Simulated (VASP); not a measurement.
# Si (I4/mmm) in VASP: further runs

Runs on Si. Level: r2SCAN. Tasks: single point.

All numbers are computed with VASP 6.6.1; they aren't measurements. Logs are shortened: lines on timing, memory, paths and dates and some standing lists are left out, and cuts for length are marked.

### Step 1. The cell of the first run

The structure is tetragonal, space group I4/mmm (No. 139). The conventional cell has a = 2.994 Å, b = 2.994 Å, c = 2.535 Å, α = 90.00°, β = 90.00°, γ = 90.00°. Si (site symmetry 4/mmm) has 14 Si at 2.47 to 2.99 Å within 3.3 Å.

### Step 2. Single point, r2SCAN (strain -0.080 along x and y, -0.040 along z)

The input, POSCAR:

```
Si
1.0
   -1.4967617356      1.4967617356      1.2675166560
    1.4967617356     -1.4967617356      1.2675166560
    1.4967617356      1.4967617356     -1.2675166560
Si
1
Direct
    0.0000000000      0.0000000000      0.0000000000
```

The input, INCAR.step1:

```
SYSTEM = Si
ALGO = Normal ; EDIFF = 1E-4
ENCUT = 520 ; GGA = PE
ISMEAR = 0 ; LASPH = .TRUE.
LCHARG = .FALSE. ; LREAL = .FALSE.
LWAVE = .TRUE. ; NBANDS = 8
NELM = 100 ; PREC = Accurate
SIGMA = 0.15
```

The input, INCAR.step2:

```
SYSTEM = Si
ALGO = Normal ; EDIFF = 1E-6
ENCUT = 520 ; ISIF = 2
ISMEAR = 0 ; ISTART = 1
LASPH = .TRUE. ; LCHARG = .FALSE.
LMIXTAU = .TRUE. ; LREAL = .FALSE.
LWAVE = .FALSE. ; METAGGA = R2SCAN
NBANDS = 8 ; NELM = 100
PREC = Accurate ; SIGMA = 0.15
```

The input, KPOINTS:

```
k-points
0
G
  22 22 22
  0 0 0
```

Potentials or basis: VASP PAW PBE potentials, release 64 (Si).

Launch:

```bash
$ cat potpaw_PBE.64/Si/POTCAR > POTCAR
$ cp INCAR.step1 INCAR
$ mpirun -np 1 vasp_std > vasp.out
$ cp INCAR.step2 INCAR
$ mpirun -np 1 vasp_std > vasp.out
```

OUTCAR:

```text
SYSTEM = Si
   EDIFF = 1E-6
   ENCUT = 520
   ISIF = 2
   ISMEAR = 0
   ISTART = 1
   LASPH = .TRUE.
   LREAL = .FALSE.
   METAGGA = R2SCAN
   NELM = 100
   PREC = Accurate

 ion  position               nearest neighbor table
   1  0.000  0.000  0.000-

  LATTYP: Found a body centered tetragonal cell.
 ALAT       =     2.9935234712
 C/A-ratio  =     0.8468392970

  Lattice vectors:

 A1 = (  -1.4967617356,   1.4967617356,   1.2675166560)
 A2 = (   1.4967617356,  -1.4967617356,   1.2675166560)
 A3 = (   1.4967617356,   1.4967617356,  -1.2675166560)

Analysis of symmetry for initial positions (statically):
=====================================================================
 Subroutine PRICEL returns:
 Original cell was already a primitive cell.

 Routine SETGRP: Setting up the symmetry group for a
 body centered tetragonal supercell.

 Subroutine GETGRP returns: Found 16 space group operations
 (whereof 16 operations were pure point group operations)
 out of a pool of 16 trial point group operations.

The static configuration has the point symmetry D_4h.

Analysis of symmetry for dynamics (positions and initial velocities):
=====================================================================
 Subroutine PRICEL returns:
 Original cell was already a primitive cell.

 Routine SETGRP: Setting up the symmetry group for a
 body centered tetragonal supercell.

 Subroutine GETGRP returns: Found 16 space group operations
 (whereof 16 operations were pure point group operations)
 out of a pool of 16 trial point group operations.

The dynamic configuration has the point symmetry D_4h.

 Subroutine INISYM returns: Found 16 space group operations
 (whereof 16 operations are pure point group operations),
 and found     1 'primitive' translations

----------------------------------------------------------------------------------------

                                     Primitive cell

  volume of cell :      11.3584

  direct lattice vectors                    reciprocal lattice vectors
    -1.496761736  1.496761736  1.267516656     0.000000000  0.334054505  0.394472134
     1.496761736 -1.496761736  1.267516656     0.334054505  0.000000000  0.394472134
     1.496761736  1.496761736 -1.267516656     0.334054505  0.334054505  0.000000000

  length of vectors
     2.467223107  2.467223107  2.467223107     0.516914574  0.516914574  0.472424411

  position of ions in fractional coordinates (direct lattice)
     0.000000000  0.000000000  0.000000000

  ion indices of the primitive-cell ions
   primitive index   ion index
                 1           1

----------------------------------------------------------------------------------------

 KPOINTS: k-points

Automatic generation of k-mesh.
 Grid dimensions read from file:
 generate k-points for:   22   22   22

 Generating k-lattice:

  Cartesian coordinates                     Fractional coordinates (reciprocal lattice)
     0.000000000  0.015184296  0.017930552     0.045454545  0.000000000  0.000000000
     0.015184296  0.000000000  0.017930552     0.000000000  0.045454545  0.000000000
     0.015184296  0.015184296  0.000000000     0.000000000  0.000000000  0.045454545

  Length of vectors
     0.023496117  0.023496117  0.021473837

  Shift w.r.t. Gamma in fractional coordinates (k-lattice)
     0.000000000  0.000000000  0.000000000

 Subroutine IBZKPT returns following result:
 ===========================================

 Found    834 irreducible k-points:

 Following reciprocal coordinates:
            Coordinates               Weight
  0.000000  0.000000  0.000000      1.000000
  0.045455  0.000000 -0.000000      8.000000
  0.090909  0.000000 -0.000000      8.000000
  0.136364  0.000000  0.000000      8.000000
  0.181818  0.000000 -0.000000      8.000000
  0.227273  0.000000  0.000000      8.000000
[... 16 lines left out ...]
  0.500000  0.045455  0.000000     16.000000
 -0.454545  0.045455 -0.000000     16.000000
 [... further k-points ...]
   k-points           NKPTS =    834   k-points in BZ     NKDIM =    834   number of bands    NBANDS=      8
   number of dos      NEDOS =    301   number of ions     NIONS =      1
   total plane-waves  NPLWV =   5832
   dimension x,y,z NGX =    18 NGY =   18 NGZ =   18
   dimension x,y,z NGXF=    36 NGYF=   36 NGZF=   36
   ions per type =               1
   NGX,Y,Z   is equivalent  to a cutoff of  12.13, 12.13, 12.13 a.u.
   NGXF,Y,Z  is equivalent  to a cutoff of  24.26, 24.26, 24.26 a.u.
 SYSTEM =  Si
   PREC   = accura    normal or accurate (medium, high low for compatibility)
   ISTART =      1    job   : 0-new  1-cont  2-samecut
   ICHARG =      0    charge: 1-file 2-atom 10-const
   ISPIN  =      1    spin polarized calculation?
   LNONCOLLINEAR =      F non collinear calculations
   LSORBIT =      F    spin-orbit coupling
   LASPH  =      T    aspherical Exc in radial PAW
   ENCUT  =  520.0 eV  38.22 Ry    6.18 a.u.   4.59  4.59  4.59*2*pi/ulx,y,z
   NELM   =    100;   NELMIN=  2; NELMDL=  0     # of ELM steps
   EDIFF  = 0.1E-05   stopping-criterion for ELM
   LREAL  =      F    real-space projection
   EDIFFG = 0.1E-04   stopping-criterion for IOM
   NSW    =      0    number of steps for IOM
   IBRION =     -1    ionic relax: 0-MD 1-quasi-New 2-CG
   NFREE  =      0    steps in history (QN), initial steepest desc. (CG)
   ISIF   =      2    stress and relaxation
   ISYM   =      2    0-nonsym 1-usesym 2-fastsym
   POTIM  = 0.5000    time-step for ionic-motion
   TEBEG  =    0.0;   TEEND  =   0.0 temperature during run
   PSTRESS=    0.0 pullay stress
   NELECT =       4.0000    total number of electrons
   NUPDOWN=      -1.0000    fix difference up-down
   EMIN   =  10.00;   EMAX   =-10.00  energy-range for DOS
   EFERMI =   0.00;   METHOD = LEGACY
   ISMEAR =     0;   SIGMA  =   0.15  broadening in eV -4-tet -1-fermi 0-gaus
   EFERMI_NEDOS =   21; number of points for ismear=-14 and -15
   IALGO  =     38    algorithm
   IMIX   =      4    mixing-type and parameters
     AMIX     =   0.40;   BMIX     =  1.00
     AMIX_MAG =   1.60;   BMIX_MAG =  1.00
  volume/ion in A,a.u.               =      11.36        76.65
  Fermi-wavevector in a.u.,A,eV,Ry     =   1.156082  2.184677 18.184522  1.336525
  Thomas-Fermi vector in A             =   2.292705
   LORBIT       =      0    0 simple, 1 ext, 2 COOP (PROOUT), +10 PAW based schemes
   METAGGA = R2SCAN    functional components
   LHFCALC =     F    Hartree Fock is set to
   AEXX    =    0.0000 exact exchange contribution
   IVDW    =     0    specifies the selected vdW correction
   LEPSILON=     F    determine dielectric tensor
   LRPA    =     F    only Hartree local field effects (RPA)
 non-spin polarized calculation
 Gauss-broadening in eV      SIGMA  =   0.15
  energy-cutoff  :      520.00
  volume of cell :       11.36
 maximum number of plane-waves:       317
   NGX =  9   NGY =  9   NGZ =  9

 number of electron       4.0000000 magnetization

 Free energy of the ion-electron system (eV)
  ---------------------------------------------------
  ext. energy  EPLUGINS =         0.00000000
  ---------------------------------------------------
  free energy    TOTEN  =        -7.86434705 eV

  energy without entropy =       -7.86095913  energy(sigma->0) =       -7.86265309

 E-fermi :  13.6570     XC(G=0): -13.0440

 val. band max:       13.6562280259   @ k =  -0.4545  -0.4545   0.4091
 cond. band min:      13.6598483685   @ k =   0.4091   0.2273   0.1818
 fundamental gap:      0.0036203426
 Fermi energy:        13.6570487046

 k-point     1 :       0.0000    0.0000    0.0000
  band No.  band energies     occupation
      1      -4.1724      2.00000
      2      25.0038      0.00000
      3      27.8269      0.00000
      4      27.8269      0.00000
      5      29.3859      0.00000
      6      30.5189      0.00000
      7      30.5189      0.00000
      8      31.9718      0.00000

 k-point     2 :       0.0455    0.0000   -0.0000
  band No.  band energies     occupation
      1      -4.0874      2.00000
      2      24.5424      0.00000
      3      27.3399      0.00000
      4      28.2871      0.00000
      5      28.9073      0.00000
      6      30.1529      0.00000
      7      30.2995      0.00000
      8      32.3601      0.00000

 k-point     3 :       0.0909    0.0000   -0.0000
  band No.  band energies     occupation
      1      -3.8328      2.00000
      2      23.6675      0.00000
      3      26.4476      0.00000
      4      26.8463      0.00000
      5      28.2713      0.00000
      6      30.3320      0.00000
      7      30.7821      0.00000
      8      32.6920      0.00000

 k-point     4 :       0.1364    0.0000    0.0000
  band No.  band energies     occupation
      1      -3.4092      2.00000
      2      22.7820      0.00000
      3      24.2623      0.00000
      4      25.6607      0.00000
      5      27.1387      0.00000
      6      30.5385      0.00000
      7      31.7564      0.00000
      8      33.2692      0.00000

 k-point     5 :       0.1818    0.0000   -0.0000
  band No.  band energies     occupation
      1      -2.8179      2.00000
      2      21.6652      0.00000
      3      21.9903      0.00000
      4      24.8731      0.00000
      5      25.8770      0.00000
      6      29.6983      0.00000
      7      33.5244      0.00000
      8      33.7700      0.00000
[... 177 lines left out ...]
 k-point    22 :       0.4545    0.0455    0.0000
  band No.  band energies     occupation
      1       4.9772      2.00000
      2       6.9541      2.00000
      3      19.1488      0.00000
      4      20.5343      0.00000
      5      23.0733      0.00000
      6      26.0823      0.00000
      7      35.8939      0.00000
      8      41.0758      0.00000

 k-point    23 :       0.5000    0.0455    0.0000
  band No.  band energies     occupation
      1       4.7531      2.00000
      2       7.2017      2.00000
      3      18.8901      0.00000
      4      20.8000      0.00000
      5      22.9633      0.00000
      6      26.2422      0.00000
      7      36.5892      0.00000
      8      40.4110      0.00000

 k-point    24 :      -0.4545    0.0455   -0.0000
  band No.  band energies     occupation
      1       3.2412      2.00000
      2       9.0320      2.00000
      3      18.7808      0.00000
      4      21.2005      0.00000
      5      22.9815      0.00000
      6      26.5766      0.00000
      7      36.9224      0.00000
      8      40.3448      0.00000

 [... further k-points ...]

------------------------ aborting loop because EDIFF is reached ----------------------------------------

  FORCE on cell =-STRESS in cart. coord.  units (eV):
  Direction    XX          YY          ZZ          XY          YZ          ZX
  --------------------------------------------------------------------------------------
  -------------------------------------------------------------------------------------
  Total        2.5420698      2.5420698      1.9338316      0.0000000      0.0000000      0.0000000
  in kB      358.5742103    358.5742103    272.7785594      0.0000000      0.0000000      0.0000000
  external PRESSURE =     329.9756600 kB  Pullay stress =       0.0000000 kB

 VOLUME and BASIS-vectors are now :
 -----------------------------------------------------------------------------
  energy-cutoff  :      520.00
  volume of cell :       11.36
      direct lattice vectors                 reciprocal lattice vectors
    -1.496761736  1.496761736  1.267516656     0.000000000  0.334054505  0.394472134
     1.496761736 -1.496761736  1.267516656     0.334054505  0.000000000  0.394472134
     1.496761736  1.496761736 -1.267516656     0.334054505  0.334054505  0.000000000

 POSITION                                       TOTAL-FORCE (eV/Angst)
 -----------------------------------------------------------------------------------
      0.00000      0.00000      0.00000         0.000000     -0.000000      0.000000
 -----------------------------------------------------------------------------------
    total drift:                                0.000000      0.000000      0.000000

  FREE ENERGIE OF THE ION-ELECTRON SYSTEM (eV)
  ---------------------------------------------------
  free  energy   TOTEN  =        -7.8643470488 eV

  energy  without entropy=       -7.8609591296  energy(sigma->0) =       -7.86265309
```

Run time: 78 s. Hardware: 1 thread of Intel Xeon 6975P-C (Granite Rapids), shared host; peak memory 0.16 GiB.

What came out:

```
Free energy            : -7.8643 eV
Pressure               : 33.0 GPa
Band gap on the k mesh : zero (band 2 reaches 25.20 eV, above the bottom of band 3 at 9.56 eV)
```

Caveat: the cell differs from its parent crystal (strain -0.080 along x and y, -0.040 along z); the PAW data sets were made with another functional, which shifts forces and pressure a little.

### Step 3. Single point, r2SCAN (strain -0.040 along x and y, -0.040 along z)

The input, POSCAR:

```
Si
1.0
   -1.5618383328      1.5618383328      1.2675166560
    1.5618383328     -1.5618383328      1.2675166560
    1.5618383328      1.5618383328     -1.2675166560
Si
1
Direct
    0.0000000000      0.0000000000      0.0000000000
```

The input, INCAR.step1:

```
SYSTEM = Si
PREC = Accurate ; ENCUT = 520
ISMEAR = 0 ; SIGMA = 0.15
LREAL = .False. ; LASPH = .True.
NELM = 100 ; NBANDS = 8
GGA = PE ; ALGO = Normal
EDIFF = 1E-4 ; LWAVE = .True.
LCHARG = .False.
```

The input, INCAR.step2:

```
SYSTEM = Si
PREC = Accurate ; ENCUT = 520
EDIFF = 1E-6 ; ISMEAR = 0
SIGMA = 0.15 ; LREAL = .False.
LASPH = .True. ; NELM = 100
ALGO = Normal ; ISIF = 2
LWAVE = .False. ; LCHARG = .False.
METAGGA = R2SCAN ; LMIXTAU = .True.
NBANDS = 8 ; ISTART = 1
```

The input, KPOINTS:

```
regular mesh
0
Gamma
  22 22 22
  0 0 0
```

Potentials or basis: VASP PAW PBE potentials, release 64 (Si).

Launch:

```bash
$ cat potpaw_PBE.64/Si/POTCAR > POTCAR
$ cp INCAR.step1 INCAR
$ mpirun -np 1 vasp_std > vasp.out
$ cp INCAR.step2 INCAR
$ mpirun -np 1 vasp_std > vasp.out
```

Wall time 78 s (1 thread of Intel Xeon 6975P-C (Granite Rapids), shared host); peak memory 0.18 GiB.

The run converged. Its results:

```yaml
Free_energy: -8.0244 eV
Pressure: 15.8 GPa
Band_gap_on_the_k_mesh: zero (band 2 reaches 23.48 eV, above the bottom of band 3 at 8.25 eV)
```

Stress tensor (GPa, compression positive):
```
16.32  0.00  0.00
 0.00 16.32  0.00
 0.00  0.00 14.79
```

Levels at points of the mesh, in eV from the Fermi level:
```
           k point  band 1  band 2  band 3  band 4  band 5  band 6
(0.00, 0.00, 0.00)  -16.92   10.39   12.29   12.29   14.48   17.04
(0.50, 0.00, 0.00)   -7.73   -6.61    5.87    6.52    7.82   11.03
(0.50, 0.50, 0.00)   -9.45   -8.89   11.11   12.60   13.26   14.26
(0.50, 0.50, 0.50)   -2.87   -2.87   -0.95    0.54    5.04    7.87
```

Caveat: the cell differs from its parent crystal (strain -0.040 along x and y, -0.040 along z); the PAW data sets were made with another functional, which shifts forces and pressure a little.

### Step 4. Single point, r2SCAN (strain +0.000 along x and y, -0.080 along z)

The input, POSCAR:

```
Si
1.0
   -1.6269149300      1.6269149300      1.2147034620
    1.6269149300     -1.6269149300      1.2147034620
    1.6269149300      1.6269149300     -1.2147034620
Si
1
Direct
    0.0000000000      0.0000000000      0.0000000000
```

The input, INCAR.step1:

```
PREC = Accurate
ENCUT = 520
ISMEAR = 0
SIGMA = 0.15
LREAL = F
LASPH = T
NELM = 60
NBANDS = 8
GGA = PE
ALGO = Normal
EDIFF = 1E-4
LWAVE = T
LCHARG = F
```

The input, INCAR.step2:

```
PREC = Accurate
ENCUT = 520
EDIFF = 1E-6
ISMEAR = 0
SIGMA = 0.15
LREAL = F
LASPH = T
NELM = 60
ALGO = Normal
ISIF = 2
LWAVE = F
LCHARG = F
METAGGA = R2SCAN
LMIXTAU = T
NBANDS = 8
ISTART = 1
```

The input, KPOINTS:

```
Automatic mesh
0
Gamma
  22 22 22
```

Launch:

```bash
$ cat potpaw_PBE.64/Si/POTCAR > POTCAR
$ cp INCAR.step1 INCAR
$ mpirun -np 1 vasp_std > vasp.out
$ cp INCAR.step2 INCAR
$ mpirun -np 1 vasp_std > vasp.out
```

It took 80 s on 1 thread of Intel Xeon 6975P-C (Granite Rapids), shared host; peak memory 0.18 GiB.

Results (log left out):

```yaml
Free_energy: -8.0521 eV
Pressure: 11.4 GPa
Band_gap_on_the_k_mesh: zero (band 2 reaches 21.70 eV, above the bottom of band 3 at 8.25 eV)
```

Stress tensor (GPa, compression positive):
```
 8.46  0.00  0.00
 0.00  8.46  0.00
 0.00  0.00 17.17
```

Levels at points of the mesh, in eV from the Fermi level:
| k point | band 1 | band 2 | band 3 | band 4 | band 5 |
| --- | --- | --- | --- | --- | --- |
| (0.00, 0.00, 0.00) | -16.54 | 9.04 | 10.38 | 10.38 | 12.84 |
| (0.50, 0.00, 0.00) | -7.26 | -5.92 | 5.46 | 6.12 | 6.97 |
| (0.50, 0.50, 0.00) | -9.98 | -8.79 | 12.79 | 13.02 | 14.30 |
| (0.50, 0.50, 0.50) | -3.56 | -3.56 | -2.48 | 0.47 | 7.56 |

Caveat: the cell differs from its parent crystal (strain +0.000 along x and y, -0.080 along z); the PAW data sets were made with another functional, which shifts forces and pressure a little.

### Step 5. Single point, r2SCAN (strain +0.080 along x and y, -0.080 along z)

The input, POSCAR:

```
Si
1.0
   -1.7570681244      1.7570681244      1.2147034620
    1.7570681244     -1.7570681244      1.2147034620
    1.7570681244      1.7570681244     -1.2147034620
Si
1
Direct
    0.0000000000      0.0000000000      0.0000000000
```

The input, INCAR.step1:

```
SYSTEM = Si
PREC = Accurate
ENCUT = 520
ISMEAR = 0
SIGMA = 0.15
LREAL = .FALSE.
LASPH = .TRUE.
NELM = 60
NBANDS = 8
GGA = PE
ALGO = Normal
EDIFF = 1E-4
LWAVE = .TRUE.
LCHARG = .FALSE.
```

The input, INCAR.step2:

```
SYSTEM = Si
PREC = Accurate
ENCUT = 520
EDIFF = 1E-7
ISMEAR = 0
SIGMA = 0.15
LREAL = .FALSE.
LASPH = .TRUE.
NELM = 60
ALGO = Normal
ISIF = 2
LWAVE = .FALSE.
LCHARG = .FALSE.
METAGGA = R2SCAN
LMIXTAU = .TRUE.
NBANDS = 8
ISTART = 1
```

The input, KPOINTS:

```
Automatic mesh
0
G
  22 22 22
  0 0 0
```

Launch:

```bash
$ cat potpaw_PBE.64/Si/POTCAR > POTCAR
$ cp INCAR.step1 INCAR
$ mpirun -np 1 vasp_std > vasp.out
$ cp INCAR.step2 INCAR
$ mpirun -np 1 vasp_std > vasp.out
```

Wall time 2.1 min (1 thread of Intel Xeon 6975P-C (Granite Rapids), shared host); peak memory 0.2 GiB.

Results (log left out):

```
Free energy            : -8.0596 eV
Pressure               : -2.1 GPa
Band gap on the k mesh : zero (band 2 reaches 18.01 eV, above the bottom of band 3 at 5.97 eV)
```

Stress tensor (GPa, compression positive):
```
-4.93  0.00  0.00
 0.00 -4.93  0.00
 0.00  0.00  3.66
```

Levels at points of the mesh, in eV from the Fermi level:
```
           k point  band 1  band 2  band 3  band 4  band 5
(0.00, 0.00, 0.00)  -15.01    7.82    7.82    7.91   11.05
(0.50, 0.00, 0.00)   -6.17   -5.03    4.72    5.77    6.02
(0.50, 0.50, 0.00)   -9.91   -7.69   11.22   11.93   12.96
(0.50, 0.50, 0.50)   -4.12   -3.68   -3.68    1.18    9.09
```

Caveat: the cell differs from its parent crystal (strain +0.080 along x and y, -0.080 along z); the PAW data sets were made with another functional, which shifts forces and pressure a little.

### Step 6. Summary

```tsv
cell	gap on the mesh (eV)	pressure (GPa)
a = 2.467 Å, angles 105.3, 105.3, 118.2°, 1 atom	none	33.0
a = 2.547 Å, angles 104.3, 104.3, 120.3°, 1 atom	none	15.8
a = 2.602 Å, angles 102.6, 102.6, 124.3°, 1 atom	none	11.4
a = 2.766 Å, angles 101.1, 101.1, 127.9°, 1 atom	none	-2.1
```

Alike in all rows: task single point; level r2SCAN; potentials or basis VASP PAW PBE potentials, release 64 (Si); no spin polarisation; k mesh 22 × 22 × 22; cutoff (eV) 520; smearing gaussian 0.15 eV.

Caveats: the PAW data sets were made with another functional, which shifts forces and pressure a little.

Total energies depend on the potentials used, so only differences within one code and one set of settings carry meaning.
